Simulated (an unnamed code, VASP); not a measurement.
# NaYS2 in two plane-wave programs, part 2 of 2

Aim: how closely do two programs agree when they are given the same cell, functional and k mesh? The cell is taken from a series of VASP runs on this material, whose earlier steps may have relaxed, scaled or displaced it; both programs get it as it stands.

VASP 6.6.1 and the unnamed code.

So far: Set-up; VASP: relaxation of cell and atoms, PBEsol.

**3. The unnamed code: relaxation of cell and atoms, PBEsol**

Level of this step: the unnamed code beside VASP: Kohn-Sham DFT, plane waves, PBEsol (unnamed code).

The unnamed code runs on its default PAW (the set named soft_2) files.

The same cell, functional, mesh and smearing now go to the unnamed code, which takes its cutoff from its data sets.

input.yaml reads:

```yaml
crystal:
  lattice:
    - [1.9676115815, 1.1360010762, 6.5862760019]
    - [-1.9676115815, 1.1360010762, 6.5862760019]
    - [0.0, -2.2720021526, 6.5862760019]
  atoms:
    - { symbol: "Y", position: [0.5, 0.5, 0.5] }
    - { symbol: S, position: [0.7574263627, 0.7574263627, 0.7574263627] }
    - { symbol: S, position: [0.2425736373, 0.2425736373, 0.2425736373] }
    - { symbol: Na, position: [0.0, 0.0, 0.0] }
hamiltonian:
  xc: pbesol
  pseudopotentials: { kind: paw }
kpoints:
  mp_grid: { grid: [6, 6, 6] }
scf:
  occupations: { method: gaussian, width: 0.03 }
relax:
  f_tol: 0.01
  max_steps: 60
  cell: { stress_tol: 0.05 }
output:
  forces: true
  stress: true
```

Command:

```sh
$ dft run input.yaml --threads 4 --pin off --max-ram 9216MiB --backend cpu --events-out ev --progress --plain --runs-dir out
```

Numbers of over 12 decimals in the logs are rounded to 6 here.

The program printed:

```text
basis.fft_grid_basis auto: the FFT boxes are laid along the combinations [[1, 0, -1], [0, 1, -1], [0, 0, 1]] of the cell's own vectors, 3.935, 3.935 and 6.967 Å long. The dense box has 27×27×48 points. Along the cell's own vectors, as sized, it would have 48×48×48, 3.16 times as many. Of the 12 symmetry operations that the crystal satisfies within crystal.symmetry.tolerance (time reversal apart; of a slab, those that [...]
Engine: dft, aarch64-unknown-linux-gnu
Pseudopotentials: kind: paw
Pseudopotential: Y, paw, valence charge 11, recommended cutoff 420 eV (normal), Y.paw
Pseudopotential: S, paw, valence charge 6, recommended cutoff 420 eV (normal), S.paw
Pseudopotential: Na, paw, valence charge 9, recommended cutoff 420 eV (normal), Na.paw
Functional definition: PBEsol
  exchange = pbesol_x
  correlation = pbesol_c
Crystal: 4 atoms, lattice volume = 88.330 Å³
Basis set: ecut = 420 eV, 1739 PW (Γ), FFT grids on a1−a3, a2−a3, a3, exchange–correlation on 54×54×96 points (8 copies of the dense FFT grid, shifted against one another)
Bands: 20, of which v1, the nominal top of the filled ones, is band 16 counted from 1 (15 counted from 0)
Symmetry: 12 space group operations
Space group: R-3m (ITA 166), of the structure as read, at distance tolerance 4.5e-5 Å
k-points: 32 of 216
Non-local potential: Y, projectors of the file, l = 0: 3, l = 1: 2, l = 2: 2, l = 3: 1
Non-local potential: S, projectors of the file, l = 0: 2, l = 1: 2, l = 2: 2
Non-local potential: Na, projectors of the file, l = 0: 3, l = 1: 2, l = 2: 1
PAW form: soft (Blöchl's): semilocal exchange-correlation on the pseudo side does not see the compensation charge
PAW frozen core: Y, regenerated for the run's functional, and the local potential with it (the file was generated under x = pbe(κ = 0.804, μ = 0.219515), c = pbe(β = 0.066725))
PAW frozen core: S, regenerated for the run's functional, and the local potential with it (the file was generated under x = pbe(κ = 0.804, μ = 0.219515), c = pbe(β = 0.066725))
PAW frozen core: Na, regenerated for the run's functional, and the local potential with it (the file was generated under x = pbe(κ = 0.804, μ = 0.219515), c = pbe(β = 0.066725))
PAW one-centre angular grid: Y, 590 points (default); XC on 64 Gauss nodes
PAW one-centre angular grid: S, 110 points (default); XC on 64 Gauss nodes
PAW one-centre angular grid: Na, 110 points (default); XC on 64 Gauss nodes
Initial density: superposition of atomic densities (neutral atoms: chi_scale 0, normalization atom), corrected by the library's trained network
Initial wavefunctions: pseudopotential atomic-orbital guess
Functional: x = pbesol(κ = 0.804, μ = 0.123457), c = pbesol(β = 0.046)
SCF iter   1: F=—  HF=-7048.316616 eV  |F-HF|=—  |Δ(HF+E_count)|=         —  Δρ=4.38e-3  dr2=2.87e-2  ethr=1.77e-3  ⟨swp⟩=7.0  Hψ=3110  notcnv=0
preconditioner: auto → Resta (q_TF=auto, 2.304 Å⁻¹)  ε∞=4.6  [insulator: Δε(μ)=2.052 eV  Ē_g=8.286 eV  σ=0.030 eV  W_gap=1.00  n_scr=22 (ndim 8)  ℏωp=15.8 eV  f_vac=0.001  D(μ)=0.00/eV (n_scr^D=0)  ε∞_Penn≈4.6]
SCF iter   2: F=—  HF=-7048.308092 eV  |F-HF|=—  |Δ(HF+E_count)|=   8.52e-3  Δρ=1.64e-3  dr2=3.34e-3  ethr=8.96e-5  ⟨swp⟩=2.4  Hψ=1190  notcnv=0
SCF iter   3: F=—  HF=-7048.307468 eV  |F-HF|=—  |Δ(HF+E_count)|=   6.24e-4  Δρ=5.04e-4  dr2=2.28e-4  ethr=1.04e-5  ⟨swp⟩=2.0  Hψ=880  notcnv=0
SCF iter   4: F=—  HF=-7048.307491 eV  |F-HF|=—  |Δ(HF+E_count)|=   2.30e-5  Δρ=7.90e-5  dr2=8.23e-6  ethr=7.13e-7  ⟨swp⟩=2.0  Hψ=841  notcnv=0
SCF iter   5: F=—  HF=-7048.307518 eV  |F-HF|=—  |Δ(HF+E_count)|=   2.66e-5  Δρ=2.37e-5  dr2=6.37e-7  ethr=2.57e-8  ⟨swp⟩=2.0  Hψ=836  notcnv=0
SCF iter   6: F=-7048.307518 eV  HF=-7048.307518 eV  |F-HF|=3.19e-8  |Δ(HF+E_count)|=   4.79e-7  Δρ=6.19e-6  dr2=8.44e-8  ethr=3.13e-10  ⟨swp⟩=4.0  Hψ=2161  notcnv=0
SCF 1 converged in 6 iterations: F = -7048.307518 eV  dr2 = 8.44e-8
  greatest PAW one-centre occupation: 0.999 electrons in one spin orbital (limit 2), on the Na atom at site 3 (counted from 0), in its partial waves of l = 0
relax step   1: F+E_penalty+E_count = -7048.30751821 eV  Δ(F+E_penalty+E_count) = +0.000e0 eV  max|allowed force component| = 2.399e-3 eV/Å  Δτ_max = 0.0000 Å  P = +0.029 GPa  Ω = 88.330 Å³  (6 SCF iters, dr2 threshold 1.00e-7 eV, accepted)
Initial density: handed on by an earlier stage of this run
Initial wavefunctions: pseudopotential atomic-orbital guess (no wavefunctions were taken with the density)
iter 1 solved again at ethr=6.56e-6 eV; its pass at ethr=3.10e-3 eV (dr2=2.10e-3 eV) is discarded
SCF iter   1: F=—  HF=-7048.307494 eV  |F-HF|=—  |Δ(HF+E_count)|=         —  Δρ=9.40e-6  dr2=1.58e-7  ethr=6.56e-6  ⟨swp⟩=2.7  Hψ=4396  notcnv=0
eigensolver tolerance schedule: the retry pair's looser diagonalisation over-reported the residual by 13293.98 of it (diagonalisation noise at an unbounded share of the residual, at the tolerance the schedule requests for it); recorded, not acted on — ethr = c·dr2/N_el stays at c = 1.0e-1
preconditioner: auto → Resta (q_TF=auto, 2.304 Å⁻¹)  ε∞=4.6  [insulator: Δε(μ)=2.142 eV  Ē_g=8.362 eV  σ=0.030 eV  W_gap=1.00  n_scr=22 (ndim 8)  ℏωp=15.8 eV  f_vac=0.000  D(μ)=0.00/eV (n_scr^D=0)  ε∞_Penn≈4.6]
SCF iter   2: F=—  HF=-7048.307518 eV  |F-HF|=—  |Δ(HF+E_count)|=   2.46e-5  Δρ=5.23e-6  dr2=2.90e-8  ethr=4.93e-10  ⟨swp⟩=3.0  Hψ=1464  notcnv=0
SCF iter   3: F=—  HF=-7048.307518 eV  |F-HF|=—  |Δ(HF+E_count)|=  4.86e-10  Δρ=2.84e-6  dr2=9.78e-9  ethr=9.06e-11  ⟨swp⟩=2.4  Hψ=1086  notcnv=0
SCF iter   4: F=—  HF=-7048.307518 eV  |F-HF|=—  |Δ(HF+E_count)|=   6.46e-9  Δρ=9.53e-7  dr2=9.78e-10  ethr=3.06e-11  ⟨swp⟩=2.0  Hψ=1088  notcnv=0
SCF iter   5: F=—  HF=-7048.307518 eV  |F-HF|=—  |Δ(HF+E_count)|=  1.91e-10  Δρ=3.87e-7  dr2=1.01e-10  ethr=3.06e-12  ⟨swp⟩=2.0  Hψ=804  notcnv=0
SCF iter   6: F=-7048.307518 eV  HF=-7048.307518 eV  |F-HF|=2.73e-12  |Δ(HF+E_count)|=  3.18e-11  Δρ=9.76e-8  dr2=8.23e-12  ethr=1.00e-12  ⟨swp⟩=4.0  Hψ=2046  notcnv=0
SCF 2 converged in 6 iterations: F = -7048.307518 eV  dr2 = 8.23e-12
relax step   2: F+E_penalty+E_count = -7048.30751826 eV  Δ(F+E_penalty+E_count) = -4.700e-8 eV  max|allowed force component| = 2.320e-3 eV/Å  Δτ_max = 0.0000 Å  P = +0.029 GPa  Ω = 88.330 Å³  stress off target by 4.22e-2 GPa  SCF on the basis re-selected at this cell (its energy is not comparable with the rows above)  (6 SCF iters)
basis re-selected at this cell: Δ(F+E_penalty+E_count) = -4.700e-8 eV, ΔP = -0.000 GPa vs the last step (what re-selecting the basis moved, of the pressure what is left beyond the Pulay correction that the steps carried, after the strain that the cell walked since its last selection, with what the two solves' SCF thresholds leave and, on support functions, any second-order correction that the steps lacked; it is no m [...]
SCF converged after 6 iterations
Free energy (F): -7048.307518 eV
Harris-Foulkes:  -7048.307518 eV  (|F-HF|=2.73e-12)
Internal energy: -7048.307518 eV  (E = F + TS)
E sigma→0 (E₀):  -7048.307518 eV
Fermi energy:    6.854220 eV
--- Per-component energies (eV) ---
  E_band       = -320.897352
  E_kinetic    = 642.120343
  E_local      = -2118.554257  (includes V_loc(G=0)·N_el)
  E_nonlocal   = 223.860554
  E_hartree    = 730.663130
  E_xc         = -405.187569
  E_vxc        = -426.268854  (∫ρ·V_xc dr)
  E_paw        = -4195.180033  (= ΣΔE_a)
  E_vpaw       = -103.381393  (= ΣTr[D̂ρ^β])
  E_aug_tail   = -0.000022  (compensation charges beyond the density's cutoff)
  E_ewald      = -1926.357028
  E_core_change = 0.327365  (= ΣΔE_core)
  E_smearing   = -0.000000  (= −TS)
  E_closure    = 0.000000  (closes the sum)
  Σ components = -7048.307518   (vs F -7048.307518, Δ=0.00e0)
--- Forces (eV/Å), atoms counted from 1 ---
  atom   1  Y      0.00000000     0.00000000    -0.00000000
  atom   2  S     -0.00000000     0.00000000    -0.00231974
  atom   3  S      0.00000000    -0.00000000     0.00231974
  atom   4  Na    -0.00000000     0.00000000     0.00000000
  max |Σ_I F_I| component: 4.34e-19 eV/Å
--- Stress (GPa, compression-positive) ---
        0.042164       0.000000      -0.000000
        0.000000       0.042164       0.000000
       -0.000000       0.000000       0.002534
  P = ⅓ Tr σ = 0.0290 GPa (0.290 kbar)
--- Relaxed structure (1 steps of the walk, 1 accepted, 1 SCFs on fresh bases) ---
  F+E_penalty+E_count = -7048.30751826 eV   max|allowed force component| = 2.320e-3 eV/Å   (the final SCF, on the basis selected at the relaxed cell)
  cell:  # Å, volume = 88.3302 Å³
    - [1.967612, 1.136001, 6.586276]
    - [-1.967612, 1.136001, 6.586276]
    - [0.0, -2.272002, 6.586276]
  atoms:
    - { symbol: Y, position: [0.500000, 0.500000, 0.5] }
    - { symbol: S, position: [0.757426, 0.757426, 0.757426] }
    - { symbol: S, position: [0.242574, 0.242574, 0.2425736373] }
    - { symbol: Na, position: [0.0, 0.0, 0.0] }
```

Elapsed: 3.1 s, on 4 threads of Arm Neoverse N1, shared host; peak memory 0.41 GiB.

**4. Comparison**

Known differences besides the potentials themselves: both relaxations stop at a tolerance, which leaves soft axes loose, and VASP keeps its plane-wave basis; the data sets hold 32 valence electrons in the unnamed code (default PAW (the set named soft_2) files) and 30 in VASP; the cutoff is 420 eV in the unnamed code and 450 eV in VASP; the unnamed code makes its cores anew for this functional, VASP keeps those of its PBE data sets; the unnamed code adds a Pulay correction to the stress that steers its cell, VASP none. Total energies have different zeros and are not compared.

Both answers:

```
                                         quantity  unnamed  VASP  difference
                                      volume (Å³)   88.33  88.27     +0.07 %
edge a after relaxation, in the typed setting (Å)   6.967  6.965     +0.03 %
```

The walks stopped with 0.03 GPa left in the unnamed code and 0.00 GPa in VASP; each walk ends within a tolerance, so the volume difference is uncertain by about these residues over the bulk modulus, most in soft cells.

**5. What came out**

```json
{"difference in volume (relaxation of cell and atoms, PBEsol)": "0.072 %"}
```

The difference in volume is 0.072 % (relaxation of cell and atoms, PBEsol), within the 1.2 % picked in this series as the mark of a large difference, as far as the stopping tolerances let one tell. 1 further run of this series is not shown here. How closely two codes agree says nothing of how well the functional describes the real material.

[Lines on the potential files, build, host, timing and source positions are cut from VASP's logs without a mark.]

[Logs are printed without paths, hosts, clocks, repeated set-up lines and the standing remarks that a program may print on its own settings, such as how far it seeks lower states.]

[Hosts, paths, dates, database ids (printed as entryN), source tags and the programs' standing remarks are cut or masked in the printed files.]
